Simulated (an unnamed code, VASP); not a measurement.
# HfO2: VASP beside the unnamed code

One calculation is typed for both programs; each brings its own data sets. How far apart do they land? The cell is taken from a series of runs on this material, whose earlier steps may have relaxed, scaled, displaced or heated it; both programs get it as it stands.

Method: plane waves, with VASP 6.6.1 beside it; LDA, in the unnamed code.

### Step 1. The starting structure

Symmetry: I4/mmm, No. 139, tetragonal system. The conventional cell has a = 3.607 Å, b = 3.607 Å, c = 4.965 Å, α = 90.00°, β = 90.00°, γ = 90.00°. Nearest to O lie 4 Hf at 2.19 Å. Nearest to Hf lie 8 O at 2.19 Å. Farther neighbours and most contacts between anions are not listed.

As a file:

```cif
data_structure
_symmetry_space_group_name_H-M 'P 1'
_symmetry_Int_Tables_number 1
_cell_length_a 3.5594
_cell_length_b 3.5594
_cell_length_c 3.6075
_cell_angle_alpha 59.552
_cell_angle_beta 59.552
_cell_angle_gamma 60.896
_cell_volume 32.31
loop_
_atom_site_label
_atom_site_type_symbol
_atom_site_fract_x
_atom_site_fract_y
_atom_site_fract_z
_atom_site_occupancy
O1 O 0.25000 0.25000 0.25000 1
O2 O 0.75000 0.75000 0.75000 1
Hf3 Hf 0.00000 0.00000 0.00000 1
```

### Step 2. The unnamed code: zone-centre phonons, LDA

The unnamed code runs on its PAW soft_1 files.

Second derivatives magnify differences that forces hide, and they need a tight electronic threshold.

The input, input.yaml:

```yaml
crystal:
  lattice:
    - [0.0, 2.5508835748, 2.4823763198]
    - [2.5508835748, 0.0, 2.4823763198]
    - [2.5508835748, 2.5508835748, 0.0]
  atoms:
    - { symbol: O, position: [0.25, 0.25, 0.25] }
    - { symbol: O, position: [0.75, 0.75, 0.75] }
    - { symbol: Hf, position: [0.0, 0.0, 0.0] }
kpoints:
  mp_grid: { grid: [8, 8, 8] }
hamiltonian:
  xc: lda
  pseudopotentials: { kind: paw, paw: { folder: soft_1 }, xc_functional: pbe }
scf:
  occupations: { method: fixed }
output:
  eigenvalues: true
phonons:
  method: dfpt
  dielectric: true
  rigid_motions: translations
```

Run with:

```console
> dft run input.yaml --threads 8 --pin off --max-ram 20480MiB --backend cpu --events-out ev --progress --plain --runs-dir out
```

Numbers of over 12 decimals in the logs are rounded to 6 here.

The log of the run:

```text
Engine: dft, aarch64-unknown-linux-gnu
Pseudopotentials: kind: paw
Pseudopotential: O, paw, valence charge 6, recommended cutoff 420 eV (normal), soft_1/O.paw
Pseudopotential: Hf, paw, valence charge 26, recommended cutoff 420 eV (normal), soft_1/Hf.paw
Functional definition: SPW92
  exchange = slater_x
  correlation = pw_c
Crystal: 3 atoms, lattice volume = 32.306 Å³
Basis set: ecut = 420 eV, 629 PW (Γ), exchange–correlation on 60×60×60 points (8 copies of the dense FFT grid, shifted against one another)
Bands: 23, of which v1, the nominal top of the filled ones, is band 19 counted from 1 (18 counted from 0)
Symmetry: 16 space group operations
k-points: 260 of 512 (irreducible under 1 space group operation, time reversal used)
Non-local potential: O, projectors of the file, l = 0: 2, l = 1: 2, l = 2: 1
Non-local potential: Hf, projectors of the file, l = 0: 3, l = 1: 2, l = 2: 2, l = 3: 3
PAW form: soft (Blöchl's): semilocal exchange-correlation on the pseudo side does not see the compensation charge
PAW frozen core: O, regenerated for the run's functional, and the local potential with it (the file was generated under x = pbe(κ = 0.804, μ = 0.219515), c = pbe(β = 0.066725))
PAW frozen core: Hf, regenerated for the run's functional, and the local potential with it (the file was generated under x = pbe(κ = 0.804, μ = 0.219515), c = pbe(β = 0.066725))
PAW one-centre angular grid: O, 110 points (default); XC on 64 Gauss nodes
PAW one-centre angular grid: Hf, 590 points (default); XC on 64 Gauss nodes
Initial density: superposition of atomic densities (chi_scale 0.1, normalization cell, long waves kept (reshape's long-wave potential 0.00 eV rms))
Initial wavefunctions: pseudopotential atomic-orbital guess
Functional: x = slater, c = lda
SCF iter   1: F=—  HF=-16594.252108 eV  |F-HF|=—  |Δ(HF+E_count)|=         —  Δρ=9.05e-2  dr2=1.99e0  ethr=3.10e-3  ⟨swp⟩=4.1  Hψ=19616  notcnv=0  defer=515
preconditioner: auto → none  [insulator: Δε(μ)=2.626 eV  Ē_g=19.236 eV  n_scr=14 (ndim 8)  ℏωp=39.2 eV  f_vac=0.001  ε∞_Penn≈5.2]
SCF iter   2: F=—  HF=-16593.693349 eV  |F-HF|=—  |Δ(HF+E_count)|=   5.59e-1  Δρ=3.89e-2  dr2=4.37e-1  ethr=3.10e-3  ⟨swp⟩=2.3  Hψ=14101  notcnv=0  defer=468
SCF iter   3: F=—  HF=-16593.586441 eV  |F-HF|=—  |Δ(HF+E_count)|=   1.07e-1  Δρ=2.59e-2  dr2=1.14e-1  ethr=1.15e-3  ⟨swp⟩=2.0  Hψ=10389  notcnv=0  defer=520
SCF iter   4: F=—  HF=-16593.568932 eV  |F-HF|=—  |Δ(HF+E_count)|=   1.75e-2  Δρ=8.65e-3  dr2=1.11e-2  ethr=3.01e-4  ⟨swp⟩=2.3  Hψ=9180  notcnv=0  defer=520
SCF iter   5: F=—  HF=-16593.568918 eV  |F-HF|=—  |Δ(HF+E_count)|=   1.42e-5  Δρ=3.14e-3  dr2=1.16e-3  ethr=2.92e-5  ⟨swp⟩=2.0  Hψ=11540  notcnv=0  defer=520
SCF iter   6: F=—  HF=-16593.569186 eV  |F-HF|=—  |Δ(HF+E_count)|=   2.68e-4  Δρ=3.91e-4  dr2=1.54e-5  ethr=3.04e-6  ⟨swp⟩=2.2  Hψ=9651  notcnv=0  defer=520
SCF iter   7: F=—  HF=-16593.569197 eV  |F-HF|=—  |Δ(HF+E_count)|=   1.04e-5  Δρ=3.33e-5  dr2=1.18e-7  ethr=4.05e-8  ⟨swp⟩=2.2  Hψ=9991  notcnv=0  defer=12
SCF iter   8: F=—  HF=-16593.569199 eV  |F-HF|=—  |Δ(HF+E_count)|=   2.76e-6  Δρ=3.44e-6  dr2=1.84e-9  ethr=3.10e-10  ⟨swp⟩=2.2  Hψ=10985  notcnv=0  defer=4
SCF iter   9: F=-16593.569199 eV  HF=-16593.569199 eV  |F-HF|=2.18e-11  |Δ(HF+E_count)|=  5.42e-10  Δρ=4.99e-7  dr2=2.32e-11  ethr=1.00e-12  ⟨swp⟩=8.9  Hψ=42603  notcnv=0
SCF 1 converged in 9 iterations: F = -16593.569199 eV  dr2 = 2.32e-11
  greatest PAW one-centre occupation: 0.999 electrons in one spin orbital (limit 2), on the Hf atom at site 2 (counted from 0), in its partial waves of l = 3
NSCF: frozen V_eff on 3 k-points
DFPT response loops at Γ: preconditioner auto → none (the input reference at scf.mixing.eps_inf says where Resta's filter doesn't serve); β = 0.50; Broyden in place of MSR1
SCF converged after 9 iterations
Free energy (F): -16593.569199 eV
Harris-Foulkes:  -16593.569199 eV  (|F-HF|=2.18e-11)
Internal energy: -16593.569199 eV  (E = F + TS)
E sigma→0 (E₀):  -16593.569199 eV
Fermi energy:    14.792205 eV
--- Per-component energies (eV) ---
  E_band       = -0.799155
  E_kinetic    = 740.719411
  E_local      = -6965.762803  (includes V_loc(G=0)·N_el)
  E_nonlocal   = 186.674420
  E_hartree    = 3315.960561
  E_xc         = -404.962321
  E_vxc        = -435.818155  (∫ρ·V_xc dr)
  E_paw        = -7760.150736  (= ΣΔE_a)
  E_vpaw       = -158.535276  (= ΣTr[D̂ρ^β])
  E_aug_tail   = 0.001800  (compensation charges beyond the density's cutoff)
  E_ewald      = -5708.700462
  E_core_change = 2.650931  (= ΣΔE_core)
  E_smearing   = -0.000000  (= −TS)
  E_closure    = -0.000000  (closes the sum)
  Σ components = -16593.569199   (vs F -16593.569199, Δ=0.00e0)
--- Band table (eV; the first three rows and the last of 260) ---
  k-point 0: bands = [... 15 lower, 9.0988, 13.8429, 13.8429, 14.2115, 18.1438, 18.3934, 20.3125, 25.0292]
  k-point 1: bands = [... 15 lower, 9.5372, 13.4244, 13.5503, 13.8534, 18.4714, 18.6841, 20.9080, 24.3130]
  k-point 2: bands = [... 15 lower, 10.5592, 12.5444, 13.0421, 13.2384, 18.9865, 19.0781, 21.5203, 23.7559]
  k-point 259: bands = [... 15 lower, 11.4410, 11.8174, 12.7126, 12.7519, 18.9838, 19.1002, 21.5800, 23.3611]
--- Phonons (Γ-DFPT): 4 representative perturbations + reference, on 260 of 512 k-points (Σ response iterations 18) ---
  k mesh reduced under 1 symmetry operation, with k and −k counted as one. Each operation leaves every solved perturbation unchanged. A smaller set is not considered because the run solves the response to a homogeneous field
  ASR residual: 1.180e-4 → 0.000e0 eV/Å²; symmetrization residual: 1.019e-6 eV/Å²
  ASR residual per site (eV/Å²): 3.43e-5 3.43e-5 1.18e-4
  Γ frequencies (cm⁻¹): 0.00 0.00 0.00 210.68 210.68 217.70 551.26 551.26 598.85
  ε∞ (high-frequency dielectric tensor):
        5.479739     0.000000     0.000000
        0.000000     5.479739     0.000000
        0.000000     0.000000     5.290572
  ε⁰ (static dielectric tensor: ions relaxed, cell fixed):
       45.719804    -0.000000     0.000000
       -0.000000    45.719804    -0.000000
        0.000000    -0.000000    40.499354
  ε⁰ − ε∞ (ionic part):
       40.240065    -0.000000     0.000000
       -0.000000    40.240065    -0.000000
        0.000000    -0.000000    35.208782
  softest optical mode at Γ: 210.68 cm⁻¹; the repairs (sum rule, projections) moved no ω² at Γ by more than (0.86 cm⁻¹)²
  Born effective charges Z* (e; rows j = field, columns β = displacement):
    site 0:
        -2.82038    0.00000    0.00000
         0.00000   -2.82038    0.00000
        -0.00000    0.00000   -2.72610
    site 1:
        -2.82038    0.00000    0.00000
         0.00000   -2.82038   -0.00000
         0.00000   -0.00000   -2.72610
    site 2:
         5.64076    0.00000    0.00000
         0.00000    5.64076    0.00000
         0.00000    0.00000    5.45220
  Z* charge neutrality: 2.529e-5 e pre-enforcement
  k-mesh period / interband length: 28.5 Å / 1.38 Å = 20.69 at k = (0.0000, 0.0000, 0.0000), direct gap 3.932 eV — 14 or more, which is no proof of convergence
  optical modes at Γ without the LO–TO term, one row a degenerate level:
      ω (cm⁻¹)  modes    IR ((D/Å)²/amu)
        210.68      2            54.1077
        217.70      1            25.2754
        551.26      2             0.0000
        598.85      1             0.0000
  optical modes at Γ + LO–TO along q̂ = [1.0000, 0.0000, 0.0000]:
      ω (cm⁻¹)  modes    IR ((D/Å)²/amu)
        210.68      1            27.0538
        217.70      1            25.2754
[...]
optical modes at Γ + LO–TO along q̂ = [0.0000, 1.0000, 0.0000]:
      ω (cm⁻¹)  modes    IR ((D/Å)²/amu)
[...]
217.70      1            25.2754
        551.26      2             0.0000
        598.85      1             0.0000
        608.55      1            27.0538
  optical modes at Γ + LO–TO along q̂ = [0.0000, 0.0000, 1.0000]:
      ω (cm⁻¹)  modes    IR ((D/Å)²/amu)
        210.68      2            54.1077
        551.26      2             0.0000
        598.85      1             0.0000
        602.33      1            25.2754
```

Run time: 47 s. Hardware: 8 threads of Arm Neoverse N1, shared host; peak memory 1 GiB.

[end of part 1 of 3]

[Lines on the potential files, build, host, timing and source positions are cut from VASP's logs without a mark.]

[Logs are printed without paths, hosts, clocks, repeated set-up lines and the standing remarks that a program may print on its own settings, such as how far it seeks lower states.]

[Hosts, paths, dates, database ids (printed as entryN), source tags and the programs' standing remarks are cut or masked in the printed files.]

[VASP runs that did not converge can be left out without a line of their own.]
